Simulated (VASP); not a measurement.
## Si: single point with r2SCAN+D4

The system is Si.

```
CELL_PARAMETERS angstrom
0.00000 2.73988 2.73988
2.73988 0.00000 2.73988
2.73988 2.73988 0.00000
ATOMIC_POSITIONS crystal
Si 0.50000 0.50000 0.50000
Si 0.75000 0.75000 0.75000
```

```yaml
Program: VASP 6.6.1
Task: single point
Functional: r2SCAN
Dispersion: D4
Potentials_or_basis: VASP PAW PBE potentials, release 64 (Si)
Cutoff: 520 eV
k_mesh: 8 × 8 × 8
Occupations: fermi-dirac, width 0.05 eV
Spin: no spin polarisation
```

```
Pressure                   : -2.8 GPa
Band gap on the k mesh     : 0.85 eV, indirect (least direct gap 2.75 eV)
Dispersion energy per atom : -0.116 eV
```

Levels at points of the mesh, in eV from the valence-band top:
```tsv
k point	band 2	band 3	band 4	band 5	band 6	band 7
(0.00, 0.00, 0.00)	0.00	0.00	0.00	2.75	2.75	2.75
(0.50, 0.00, 0.00)	-7.14	-1.25	-1.25	1.78	3.60	3.60
(0.50, 0.50, 0.00)	-8.07	-2.94	-2.94	0.97	0.97	10.64
```

It took 28 s on 1 thread of Intel(R) Xeon(R) Platinum 8488C (Sapphire Rapids), with other jobs on the host, peak memory 0.16 GiB.

Caveat: the PAW data sets were made with another functional, which shifts forces and pressure a little. r2SCAN opens gaps a little over a GGA but as a rule still falls short of measured ones.
